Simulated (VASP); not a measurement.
Here is a VASP 6.6.1 calculation.

INCAR

```
SYSTEM = NbB2
PREC = Accurate ; ENCUT = 600
EDIFF = 1E-6 ; ISMEAR = 0
SIGMA = 0.1 ; LREAL = .False.
LASPH = .True. ; NELM = 60
ALGO = Normal ; ISIF = 4
LWAVE = .False. ; LCHARG = .False.
GGA = PS ; IBRION = 2
NSW = 50 ; EDIFFG = -0.01
```

Contents of KPOINTS:

```
regular mesh
0
Gamma
  18 18 12
  0 0 0
```

The input POSCAR:

```
NbB2
1.0
    3.1547295055      0.0000000000      0.0000000000
   -1.5773647527      2.7320758939      0.0000000000
    0.0000000000      0.0000000000      3.3566118314
Nb B
1 2
Direct
    0.0000000000      0.0000000000      0.0000000000
    0.3333333333      0.6666666667      0.5000000000
    0.6666666667      0.3333333333      0.5000000000
```

Potentials or basis: VASP PAW PBE potentials, release 64 (Nb_sv, B).

Launch:

```bash
$ cat potpaw_PBE.64/Nb_sv/POTCAR potpaw_PBE.64/B/POTCAR > POTCAR
$ mpirun -np 1 vasp_std > vasp.out
```

(1) What does it give for the band gap on the k mesh?

Answers

(1) none (metal or under the smearing width).

The PBEsol cell relaxation behind this (3 atoms in its input) took 68 s (wall time) on one MPI rank of Intel Xeon 6975P-C (Granite Rapids). The host was shared with other jobs, which can slow a run.
